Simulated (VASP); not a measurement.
# TiSb2 (I4/mcm) in VASP: notebook, part 2 of 2

VASP 6.6.1. Earlier steps stand in the parts before.

## 4. Single point, PBEsol (22.22 Å³/atom)

This run uses another cell than the first one, of 22.22 Å³/atom.

The input, INCAR:

```
SYSTEM = TiSb2
ALGO     = Normal         ! electronic algorithm
EDIFF    = 1E-6           ! SCF threshold, eV
ENCUT    = 520            ! plane-wave cutoff, eV
GGA      = PS             ! functional
ISIF     = 2              ! what is computed and relaxed
ISMEAR   = 0              ! smearing method
LASPH    = .TRUE.         ! aspherical terms in the spheres
LCHARG   = .FALSE.        ! write CHGCAR
LREAL    = .FALSE.        ! projectors in reciprocal space
LWAVE    = .FALSE.        ! write WAVECAR
NBANDS   = 31             ! bands
NELM     = 80             ! most SCF steps
PREC     = Accurate       ! precision mode
SIGMA    = 0.1            ! smearing width, eV
```

The input, KPOINTS:

```
k-points
0
G
  8 8 8
  0 0 0
```

The input, POSCAR:

```
TiSb2
1.0
   -3.3734963793      3.3734963793      2.9287411369
    3.3734963793     -3.3734963793      2.9287411369
    3.3734963793      3.3734963793     -2.9287411369
Ti Sb
2 4
Direct
    0.2500000000      0.2500000000      0.0000000000
    0.7500000000      0.7500000000      0.0000000000
    0.6526966772      0.1526966772      0.8053933543
    0.1526966772      0.3473033228      0.5000000000
    0.3473033228      0.8473033228      0.1946066457
    0.8473033228      0.6526966772      0.5000000000
```

Potentials or basis: VASP PAW PBE potentials, release 64 (Ti_sv, Sb).

Command:

```console
$ cat potpaw_PBE.64/Ti_sv/POTCAR potpaw_PBE.64/Sb/POTCAR > POTCAR
$ mpirun -np 1 vasp_std > vasp.out
```

OUTCAR:

```text
SYSTEM = TiSb2
   EDIFF = 1E-6
   ENCUT = 520
   GGA = PS
   ISIF = 2
   ISMEAR = 0
   LASPH = .TRUE.
   LREAL = .FALSE.
   NELM = 80
   PREC = Accurate

 ion  position               nearest neighbor table
   1  0.250  0.250  0.000-   6 2.95   4 2.95   4 2.95   6 2.95   5 2.95   3 2.95   5 2.95   3 2.95

   2  0.750  0.750  0.000-   4 2.95   6 2.95   6 2.95   4 2.95   3 2.95   5 2.95   3 2.95   5 2.95

   3  0.653  0.153  0.805-   5 2.91   2 2.95   1 2.95   2 2.95   1 2.95   5 3.47   5 3.47   6 3.58
                             4 3.58   4 3.58   6 3.58   6 3.62   4 3.62   4 3.62   6 3.62
   4  0.153  0.347  0.500-   6 2.91   1 2.95   2 2.95   1 2.95   2 2.95   6 3.47   6 3.47   5 3.58
                             3 3.58   3 3.58   5 3.58   3 3.62   5 3.62   3 3.62   5 3.62
   5  0.347  0.847  0.195-   3 2.91   1 2.95   2 2.95   1 2.95   2 2.95   3 3.47   3 3.47   6 3.58
                             4 3.58   6 3.58   4 3.58   6 3.62   4 3.62   6 3.62   4 3.62
   6  0.847  0.653  0.500-   4 2.91   2 2.95   1 2.95   2 2.95   1 2.95   4 3.47   4 3.47   5 3.58
                             3 3.58   3 3.58   5 3.58   3 3.62   5 3.62   5 3.62   3 3.62

  LATTYP: Found a body centered tetragonal cell.
 ALAT       =     6.7469927586
 C/A-ratio  =     0.8681619328

  Lattice vectors:

[... 195 lines left out ...]

 k-point     1 :       0.0000    0.0000    0.0000
  band No.  band energies     occupation
      1     -47.7191      2.00000
      2     -47.6807      2.00000
      3     -24.1924      2.00000
      4     -24.1333      2.00000
      5     -24.1333      2.00000
      6     -24.0945      2.00000
[... 805 lines left out ...]
     30      11.2675      0.00000
     31      11.8966      0.00000

 [... further k-points ...]

------------------------ aborting loop because EDIFF is reached ----------------------------------------

  FORCE on cell =-STRESS in cart. coord.  units (eV):
  Direction    XX          YY          ZZ          XY          YZ          ZX
  --------------------------------------------------------------------------------------
  -------------------------------------------------------------------------------------
  Total       -4.0931286     -4.0931286     -4.1988862      0.0000000     -0.0000000     -0.0000000
  in kB      -49.1886036    -49.1886036    -50.4595307      0.0000000     -0.0000000     -0.0000000
  external PRESSURE =     -49.6122460 kB  Pullay stress =       0.0000000 kB

 VOLUME and BASIS-vectors are now :
 -----------------------------------------------------------------------------
  energy-cutoff  :      520.00
  volume of cell :      133.32
      direct lattice vectors                 reciprocal lattice vectors
    -3.373496379  3.373496379  2.928741137     0.000000000  0.148214180  0.170721814
     3.373496379 -3.373496379  2.928741137     0.148214180  0.000000000  0.170721814
     3.373496379  3.373496379 -2.928741137     0.148214180  0.148214180  0.000000000

 POSITION                                       TOTAL-FORCE (eV/Angst)
 -----------------------------------------------------------------------------------
      0.00000      0.00000      1.46437         0.000000      0.000000     -0.000000
      0.00000      0.00000      4.39311         0.000000      0.000000     -0.000000
      1.03024      4.40374      0.00000         0.006030      0.006030     -0.000000
      2.34325      1.03024      0.00000        -0.006030      0.006030      0.000000
      2.34325     -1.03024      2.92874        -0.006030     -0.006030      0.000000
      1.03024      2.34325      2.92874         0.006030     -0.006030     -0.000000
 -----------------------------------------------------------------------------------
    total drift:                               -0.000000     -0.000000      0.000000

  FREE ENERGIE OF THE ION-ELECTRON SYSTEM (eV)
  ---------------------------------------------------
  free  energy   TOTEN  =       -37.6195991452 eV

  energy  without entropy=      -37.6118988199  energy(sigma->0) =      -37.61574898
```

OSZICAR:

```text
N       E                     dE             d eps       ncg     rms          rms(c)
DAV:   1     0.426035075077E+03    0.42604E+03   -0.19124E+04  3658   0.137E+03
DAV:   2     0.101717717736E+02   -0.41586E+03   -0.40270E+03  4001   0.391E+02
DAV:   3    -0.356622038840E+02   -0.45834E+02   -0.44860E+02  5856   0.115E+02
DAV:   4    -0.402748483760E+02   -0.46126E+01   -0.45806E+01  5806   0.305E+01
DAV:   5    -0.405611416621E+02   -0.28629E+00   -0.28623E+00  5062   0.616E+00    0.142E+01
DAV:   6    -0.395868017144E+02    0.97434E+00   -0.37871E+01  5347   0.357E+01    0.101E+01
DAV:   7    -0.377815039779E+02    0.18053E+01   -0.13387E+01  5154   0.230E+01    0.515E+00
DAV:   8    -0.376240558064E+02    0.15745E+00   -0.12121E+00  4795   0.740E+00    0.103E+00
DAV:   9    -0.376206726813E+02    0.33831E-02   -0.64815E-02  5291   0.167E+00    0.771E-01
DAV:  10    -0.376201563930E+02    0.51629E-03   -0.21801E-02  5733   0.111E+00    0.198E-01
DAV:  11    -0.376196392672E+02    0.51713E-03   -0.43725E-03  5053   0.466E-01    0.784E-02
DAV:  12    -0.376196042431E+02    0.35024E-04   -0.35867E-04  5053   0.123E-01    0.142E-02
DAV:  13    -0.376195991404E+02    0.51027E-05   -0.19200E-05  5066   0.338E-02    0.487E-03
DAV:  14    -0.376195991452E+02   -0.48426E-08   -0.30191E-06  4177   0.927E-03
   1 F= -.37619599E+02 E0= -.37615749E+02  d E =-.770033E-02
```

stdout:

```text
POSCAR found type information on POSCAR TiSb
 POSCAR found :  2 types and       6 ions
 scaLAPACK will be used
 -----------------------------------------------------------------------------
|                                                                             |
|                                                                             |
|     You enforced a specific xc type in the INCAR file but a different       |
|     I HOPE YOU KNOW WHAT YOU ARE DOING!                                     |
|                                                                             |
 -----------------------------------------------------------------------------

 LDA part: xc-table for (Slater+PW92), standard interpolation
 POSCAR, INCAR and KPOINTS ok, starting setup
 FFT: planning ... GRIDC
 FFT: planning ... GRID_SOFT
 FFT: planning ... GRID
 WAVECAR not read
 entering main loop
```

It took 5.2 min on 1 thread of Intel Xeon Platinum 8259CL at 2.50GHz (Skylake/Cascade Lake), shared host; peak memory 0.38 GiB.

What came out:

| Item | Value |
| --- | --- |
| Free energy | -37.6196 eV |
| Pressure | -5.0 GPa |
| Largest force | 0.009 eV/Å |
| Band gap on the k mesh | zero (bands 22 and 23 overlap by 0.54 eV) |

Forces on the atoms (eV/Å):
```
Ti   0.000  0.000  0.000
Ti   0.000  0.000  0.000
Sb   0.006  0.006  0.000
Sb  -0.006  0.006  0.000
Sb  -0.006 -0.006  0.000
Sb   0.006 -0.006  0.000
```

Caveat: the cell stands under tension; the PAW data sets were made with another functional, which shifts forces and pressure a little; spin-orbit coupling is left out, which moves the levels of the heavy elements.

## 5. Single point, PBEsol (23.06 Å³/atom)

This run uses another cell than the first one, of 23.06 Å³/atom.

The input, INCAR:

```
PREC = Accurate
ENCUT = 520
EDIFF = 1E-6
ISMEAR = 0
SIGMA = 0.1
LREAL = F
LASPH = T
NELM = 80
ALGO = Normal
ISIF = 2
LWAVE = F
LCHARG = T
GGA = PS
LELF = T
LVHAR = T
NBANDS = 31
```

The input, KPOINTS:

```
Automatic mesh
0
Gamma
  8 8 8
```

The input, POSCAR:

```
TiSb2
1.0
   -3.4092524733      3.4092524733      2.9758427298
    3.4092524733     -3.4092524733      2.9758427298
    3.4092524733      3.4092524733     -2.9758427298
Ti Sb
2 4
Direct
    0.2500000000      0.2500000000      0.0000000000
    0.7500000000      0.7500000000      0.0000000000
    0.6525103577      0.1525103577      0.8050207154
    0.1525103577      0.3474896423      0.5000000000
    0.3474896423      0.8474896423      0.1949792846
    0.8474896423      0.6525103577      0.5000000000
```

Command:

```console
$ cat potpaw_PBE.64/Ti_sv/POTCAR potpaw_PBE.64/Sb/POTCAR > POTCAR
$ mpirun -np 1 vasp_std > vasp.out
```

Wall time 5.5 min (1 thread of Intel Xeon Platinum 8259CL at 2.50GHz (Skylake/Cascade Lake), shared host); peak memory 0.39 GiB.

It converged, with:

| Quantity | Value |
| --- | --- |
| Free energy | -37.4226 eV |
| Pressure | -7.5 GPa |
| Largest force | 0.004 eV/Å |
| Band gap on the k mesh | zero (bands 22 and 23 overlap by 0.52 eV) |

Forces in eV/Å, atoms in the order of the input:
```
Ti   0.000  0.000  0.000
Ti   0.000  0.000  0.000
Sb   0.003  0.003  0.000
Sb  -0.003  0.003  0.000
Sb  -0.003 -0.003  0.000
Sb   0.003 -0.003  0.000
```

Stress tensor (GPa, compression positive):
```
-7.47  0.00  0.00
 0.00 -7.47  0.00
 0.00  0.00 -7.58
```

Levels at points of the mesh, in eV from the Fermi level:
```
           k point  band 18  band 19  band 20  band 21  band 22  band 23  band 24  band 25  band 26  band 27
(0.00, 0.00, 0.00)    -2.77    -2.77    -2.42    -1.47    -0.77     0.34     0.74     1.23     1.23     1.58
(0.50, 0.00, 0.00)    -1.88    -1.16    -1.16    -0.55    -0.55     0.44     0.44     0.89     0.89     1.62
(0.50, 0.50, 0.00)    -2.43    -2.27    -1.86    -0.62    -0.56     0.17     0.64     0.89     1.59     1.73
(0.50, 0.50, 0.50)    -1.83    -0.75    -0.45    -0.43     0.53     0.53     0.60     0.71     1.80     1.80
```

Caveat: the cell stands under tension; the PAW data sets were made with another functional, which shifts forces and pressure a little; spin-orbit coupling is left out, which moves the levels of the heavy elements.

## 6. Overview

| cell | gap on the mesh (eV) | pressure (GPa) | largest force (eV/Å) |
| --- | --- | --- | --- |
| a = 5.493 Å, angles 105.7, 105.7, 117.3°, 6 atoms, atomic positions A | none | 0.1 | 0.01 |
| a = 5.546 Å, angles 105.8, 105.8, 117.1°, 6 atoms, atomic positions B | none | -2.6 | 0.01 |
| a = 5.598 Å, angles 105.9, 105.9, 116.9°, 6 atoms, atomic positions C | none | -5.0 | 0.01 |
| a = 5.666 Å, angles 106.0, 106.0, 116.6°, 6 atoms, atomic positions D | none | -7.5 | - |

Alike in all rows: task single point; level PBEsol; potentials or basis VASP PAW PBE potentials, release 64 (Ti_sv, Sb); no spin polarisation; k mesh 8 × 8 × 8; cutoff (eV) 520; smearing gaussian 0.1 eV.

Caveats: the PAW data sets were made with another functional, which shifts forces and pressure a little; spin-orbit coupling is left out, which moves the levels of the heavy elements; the cell stands under tension (at least some runs).

Absolute energies hang on the potentials; compare differences alone.
